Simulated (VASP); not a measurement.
# Ca2Si (Fm-3m) in VASP: a series of runs, part 2 of 2

VASP 6.6.1. Earlier steps stand in the parts before.

### Step 3. Relaxation of cell and atoms, LDA

This run uses another cell than the first one, of 30.66 Å³/atom.

File INCAR:

```
SYSTEM = Ca2Si
PREC = Accurate ; ENCUT = 600
EDIFF = 1E-6 ; ISMEAR = -1
SIGMA = 0.02 ; LREAL = .FALSE.
LASPH = .TRUE. ; NELM = 100
ALGO = Normal ; ISIF = 3
LWAVE = .FALSE. ; LCHARG = .FALSE.
GGA = CA ; IBRION = 2
NSW = 80 ; EDIFFG = -0.005
```

File KPOINTS:

```
regular mesh
0
G
  6 6 6
  0 0 0
```

File POSCAR:

```
Ca2Si
1.0
    0.0000000000      3.5826759843      3.5826759843
    3.5826759843      0.0000000000      3.5826759843
    3.5826759843      3.5826759843      0.0000000000
Ca Si
2 1
Direct
    0.7500000000      0.7500000000      0.7500000000
    0.2500000000      0.2500000000      0.2500000000
    0.0000000000      0.0000000000      0.0000000000
```

Potentials or basis: VASP PAW LDA potentials, release 64 (Ca_sv, Si).

On the command line:

```console
$ cat potpaw_LDA.64/Ca_sv/POTCAR potpaw_LDA.64/Si/POTCAR > POTCAR
$ mpirun -np 1 vasp_std > vasp.out
```

OUTCAR:

```text
SYSTEM = Ca2Si
   PREC = Accurate
   ENCUT = 600
   EDIFF = 1E-6
   ISMEAR = -1
   LREAL = .FALSE.
   LASPH = .TRUE.
   NELM = 100
   ISIF = 3
   GGA = CA
   IBRION = 2
   NSW = 80
   EDIFFG = -0.005

 ion  position               nearest neighbor table
   1  0.750  0.750  0.750-   3 3.10   3 3.10   3 3.10   3 3.10
   2  0.250  0.250  0.250-   3 3.10   3 3.10   3 3.10   3 3.10
   3  0.000  0.000  0.000-   1 3.10   1 3.10   1 3.10   1 3.10   2 3.10   2 3.10   2 3.10   2 3.10

  LATTYP: Found a face centered cubic cell.
 ALAT       =     7.1653519686

  Lattice vectors:

 A1 = (   0.0000000000,   3.5826759843,   3.5826759843)
 A2 = (   3.5826759843,   0.0000000000,   3.5826759843)
 A3 = (   3.5826759843,   3.5826759843,   0.0000000000)

Analysis of symmetry for initial positions (statically):
=====================================================================
 Subroutine PRICEL returns:
 Original cell was already a primitive cell.

 Routine SETGRP: Setting up the symmetry group for a
 face centered cubic supercell.

 Subroutine GETGRP returns: Found 48 space group operations
 (whereof 48 operations were pure point group operations)
 out of a pool of 48 trial point group operations.

The static configuration has the point symmetry O_h .

Analysis of symmetry for dynamics (positions and initial velocities):
=====================================================================
 Subroutine PRICEL returns:
 Original cell was already a primitive cell.

 Routine SETGRP: Setting up the symmetry group for a
 face centered cubic supercell.

 Subroutine GETGRP returns: Found 48 space group operations
 (whereof 48 operations were pure point group operations)
 out of a pool of 48 trial point group operations.

The dynamic configuration has the point symmetry O_h .

 Subroutine INISYM returns: Found 48 space group operations
 (whereof 48 operations are pure point group operations),
 and found     1 'primitive' translations

----------------------------------------------------------------------------------------

                                     Primitive cell

  volume of cell :      91.9714

  direct lattice vectors                    reciprocal lattice vectors
     0.000000000  3.582675984  3.582675984    -0.139560486  0.139560486  0.139560486
     3.582675984  0.000000000  3.582675984     0.139560486 -0.139560486  0.139560486
     3.582675984  3.582675984  0.000000000     0.139560486  0.139560486 -0.139560486

  length of vectors
     5.066668967  5.066668967  5.066668967     0.241725852  0.241725852  0.241725852

  position of ions in fractional coordinates (direct lattice)
     0.750000000  0.750000000  0.750000000
     0.250000000  0.250000000  0.250000000
     0.000000000  0.000000000  0.000000000

  ion indices of the primitive-cell ions
   primitive index   ion index
                 1           1
                 2           2
                 3           3

----------------------------------------------------------------------------------------

 KPOINTS: regular mesh

Automatic generation of k-mesh.
 Grid dimensions read from file:
 generate k-points for:    6    6    6

 Generating k-lattice:

  Cartesian coordinates                     Fractional coordinates (reciprocal lattice)
    -0.023260081  0.023260081  0.023260081     0.166666667  0.000000000  0.000000000
     0.023260081 -0.023260081  0.023260081     0.000000000  0.166666667  0.000000000
     0.023260081  0.023260081 -0.023260081     0.000000000  0.000000000  0.166666667

  Length of vectors
     0.040287642  0.040287642  0.040287642

  Shift w.r.t. Gamma in fractional coordinates (k-lattice)
     0.000000000  0.000000000  0.000000000

 Subroutine IBZKPT returns following result:
 ===========================================

 Found     16 irreducible k-points:

 Following reciprocal coordinates:
            Coordinates               Weight
  0.000000  0.000000  0.000000      1.000000
  0.166667  0.000000  0.000000      8.000000
  0.333333  0.000000  0.000000      8.000000
  0.500000  0.000000  0.000000      4.000000
  0.166667  0.166667  0.000000      6.000000
  0.333333  0.166667  0.000000     24.000000
[... 8 lines left out ...]
 -0.333333  0.333333  0.166667     24.000000
 -0.333333  0.500000  0.166667     12.000000
   k-points           NKPTS =     16   k-points in BZ     NKDIM =     16   number of bands    NBANDS=     16
   number of dos      NEDOS =    301   number of ions     NIONS =      3
   total plane-waves  NPLWV =  64000
   dimension x,y,z NGX =    40 NGY =   40 NGZ =   40
   dimension x,y,z NGXF=    80 NGYF=   80 NGZF=   80
   ions per type =               2   1
   NGX,Y,Z   is equivalent  to a cutoff of  13.12, 13.12, 13.12 a.u.
   NGXF,Y,Z  is equivalent  to a cutoff of  26.25, 26.25, 26.25 a.u.
 SYSTEM =  Ca2Si
   PREC   = accura    normal or accurate (medium, high low for compatibility)
   ISTART =      0    job   : 0-new  1-cont  2-samecut
   ICHARG =      2    charge: 1-file 2-atom 10-const
   ISPIN  =      1    spin polarized calculation?
   LNONCOLLINEAR =      F non collinear calculations
   LSORBIT =      F    spin-orbit coupling
   LASPH  =      T    aspherical Exc in radial PAW
   ENCUT  =  600.0 eV  44.10 Ry    6.64 a.u.  10.12 10.12 10.12*2*pi/ulx,y,z
   NELM   =    100;   NELMIN=  2; NELMDL= -5     # of ELM steps
   EDIFF  = 0.1E-05   stopping-criterion for ELM
   LREAL  =      F    real-space projection
   EDIFFG = -.5E-02   stopping-criterion for IOM
   NSW    =     80    number of steps for IOM
   IBRION =      2    ionic relax: 0-MD 1-quasi-New 2-CG
   NFREE  =      1    steps in history (QN), initial steepest desc. (CG)
   ISIF   =      3    stress and relaxation
   ISYM   =      2    0-nonsym 1-usesym 2-fastsym
   POTIM  = 0.5000    time-step for ionic-motion
   TEBEG  =    0.0;   TEEND  =   0.0 temperature during run
   PSTRESS=    0.0 pullay stress
   NELECT =      24.0000    total number of electrons
   NUPDOWN=      -1.0000    fix difference up-down
   EMIN   =  10.00;   EMAX   =-10.00  energy-range for DOS
   EFERMI =   0.00;   METHOD = LEGACY
   ISMEAR =    -1;   SIGMA  =   0.02  broadening in eV -4-tet -1-fermi 0-gaus
   EFERMI_NEDOS =   21; number of points for ismear=-14 and -15
   IALGO  =     38    algorithm
   IMIX   =      4    mixing-type and parameters
     AMIX     =   0.40;   BMIX     =  1.00
     AMIX_MAG =   1.60;   BMIX_MAG =  1.00
  volume/ion in A,a.u.               =      30.66       206.88
  Fermi-wavevector in a.u.,A,eV,Ry     =   1.046151  1.976939 14.890651  1.094432
  Thomas-Fermi vector in A             =   2.180977
   LORBIT       =      0    0 simple, 1 ext, 2 COOP (PROOUT), +10 PAW based schemes
   GGA     = CA    functional components
   LHFCALC =     F    Hartree Fock is set to
   AEXX    =    0.0000 exact exchange contribution
   IVDW    =     0    specifies the selected vdW correction
   LEPSILON=     F    determine dielectric tensor
   LRPA    =     F    only Hartree local field effects (RPA)
 conjugate gradient relaxation of ions
 non-spin polarized calculation
  energy-cutoff  :      600.00
  volume of cell :       91.97
 maximum number of plane-waves:      3119
   NGX = 21   NGY = 21   NGZ = 21

--------------------------------------- Ionic step        1  -------------------------------------------

 number of electron      23.9999999 magnetization

 Free energy of the ion-electron system (eV)
  ---------------------------------------------------
  ext. energy  EPLUGINS =         0.00000000
  ---------------------------------------------------
  free energy    TOTEN  =       -11.78856206 eV

  energy without entropy =      -11.78856191  energy(sigma->0) =      -11.78856199

------------------------ aborting loop because EDIFF is reached ----------------------------------------

  FORCE on cell =-STRESS in cart. coord.  units (eV):
  Direction    XX          YY          ZZ          XY          YZ          ZX
  --------------------------------------------------------------------------------------
  -------------------------------------------------------------------------------------
  Total       -1.3942977     -1.3942977     -1.3942977     -0.0000000      0.0000000      0.0000000
  in kB      -24.2892154    -24.2892154    -24.2892154     -0.0000000      0.0000000      0.0000000
  external PRESSURE =     -24.2892154 kB  Pullay stress =       0.0000000 kB
[... 59 lines left out ...]
  energy  without entropy=      -11.8352044693  energy(sigma->0) =      -11.83520508

--------------------------------------- Ionic step        3  -------------------------------------------

 number of electron      24.0000001 magnetization

 Free energy of the ion-electron system (eV)
  ---------------------------------------------------
  ext. energy  EPLUGINS =         0.00000000
  ---------------------------------------------------
  free energy    TOTEN  =       -11.83527065 eV

  energy without entropy =      -11.83526953  energy(sigma->0) =      -11.83527009

 E-fermi :   2.7083     XC(G=0):  -8.8822

 val. band max:        2.4967418461   @ k =   0.5000   0.5000   0.0000
 cond. band min:       2.8949674667   @ k =   0.5000   0.5000   0.0000
 fundamental gap:      0.3982256205
 Fermi energy:         2.7083326656

 k-point     1 :       0.0000    0.0000    0.0000
  band No.  band energies     occupation
      1     -37.5177      2.00000
      2     -37.4554      2.00000
      3     -18.9100      2.00000
      4     -18.9100      2.00000
      5     -18.9100      2.00000
      6     -18.7316      2.00000
[... 8 lines left out ...]
     15       4.3773      0.00000
     16       7.4717      0.00000
[... 313 lines left out ...]
  FREE ENERGIE OF THE ION-ELECTRON SYSTEM (eV)
  ---------------------------------------------------
  free  energy   TOTEN  =       -11.8352706542 eV

  energy  without entropy=      -11.8352695297  energy(sigma->0) =      -11.83527009

 reached required accuracy - stopping structural energy minimisation
```

CONTCAR:

```text
Ca2Si
   1.00000000000000
     0.0000000000000000    3.5051837516487079    3.5051837516487079
     3.5051837516487079    0.0000000000000000    3.5051837516487079
     3.5051837516487079    3.5051837516487079    0.0000000000000000
  Ca              Si
     2     1
Direct
     0.7500000000000000    0.7500000000000000    0.7500000000000000
     0.2500000000000000    0.2500000000000000    0.2500000000000000
     0.0000000000000000    0.0000000000000000    0.0000000000000000

  0.00000000E+00  0.00000000E+00  0.00000000E+00
  0.00000000E+00  0.00000000E+00  0.00000000E+00
  0.00000000E+00  0.00000000E+00  0.00000000E+00
```

It took 65 s on 1 thread of Intel Xeon Platinum 8259CL at 2.50GHz (Skylake/Cascade Lake), shared host; peak memory 0.21 GiB.

Results:

```
Free energy                           : -11.8353 eV
Relaxed volume                        : 28.71 Å³/atom
Relaxed cell                          : a = 4.957 Å, b = 4.957 Å, c = 4.957 Å, α = 60.00°, β = 60.00°, γ = 60.00°
Space group after relaxing (to 0.1 Å) : Fm-3m (No. 225)
Energy gained by relaxing             : 15.6 meV/atom
Ionic steps                           : 3
Pressure after relaxing               : 0.0 GPa
Band gap on the k mesh                : 0.40 eV
```

The path:
| step | energy change (eV) | largest force (eV/Å) | pressure (GPa) | volume (Å³) |
| --- | --- | --- | --- | --- |
| 1 | 0.0000 | 0.0000 | -2.43 | 91.97 |
| 2 | -0.0466 | 0.0000 | 0.10 | 85.92 |
| 3 | -0.0467 | 0.0000 | 0.00 | 86.13 |

Final structure:
```
Ca Si
1.0
     0.00000    3.50518    3.50518
     3.50518    0.00000    3.50518
     3.50518    3.50518    0.00000
Ca Si
2 1
Cartesian
  5.2578 5.2578 5.2578
  1.7526 1.7526 1.7526
  0.0000 0.0000 0.0000
```

Levels at points of the mesh, in eV from the valence-band top:
```csv
k point,band 8,band 9,band 10,band 11,band 12,band 13,band 14,band 15,band 16
"(0.00, 0.00, 0.00)",-21.23,-6.71,-0.53,-0.53,-0.53,1.70,1.70,1.88,4.97
"(0.50, 0.00, 0.00)",-21.32,-5.94,-2.01,-0.14,-0.14,2.35,2.35,2.71,2.98
"(0.50, 0.50, 0.00)",-21.18,-5.70,-2.07,0.00,0.00,0.40,1.59,2.51,3.99
```
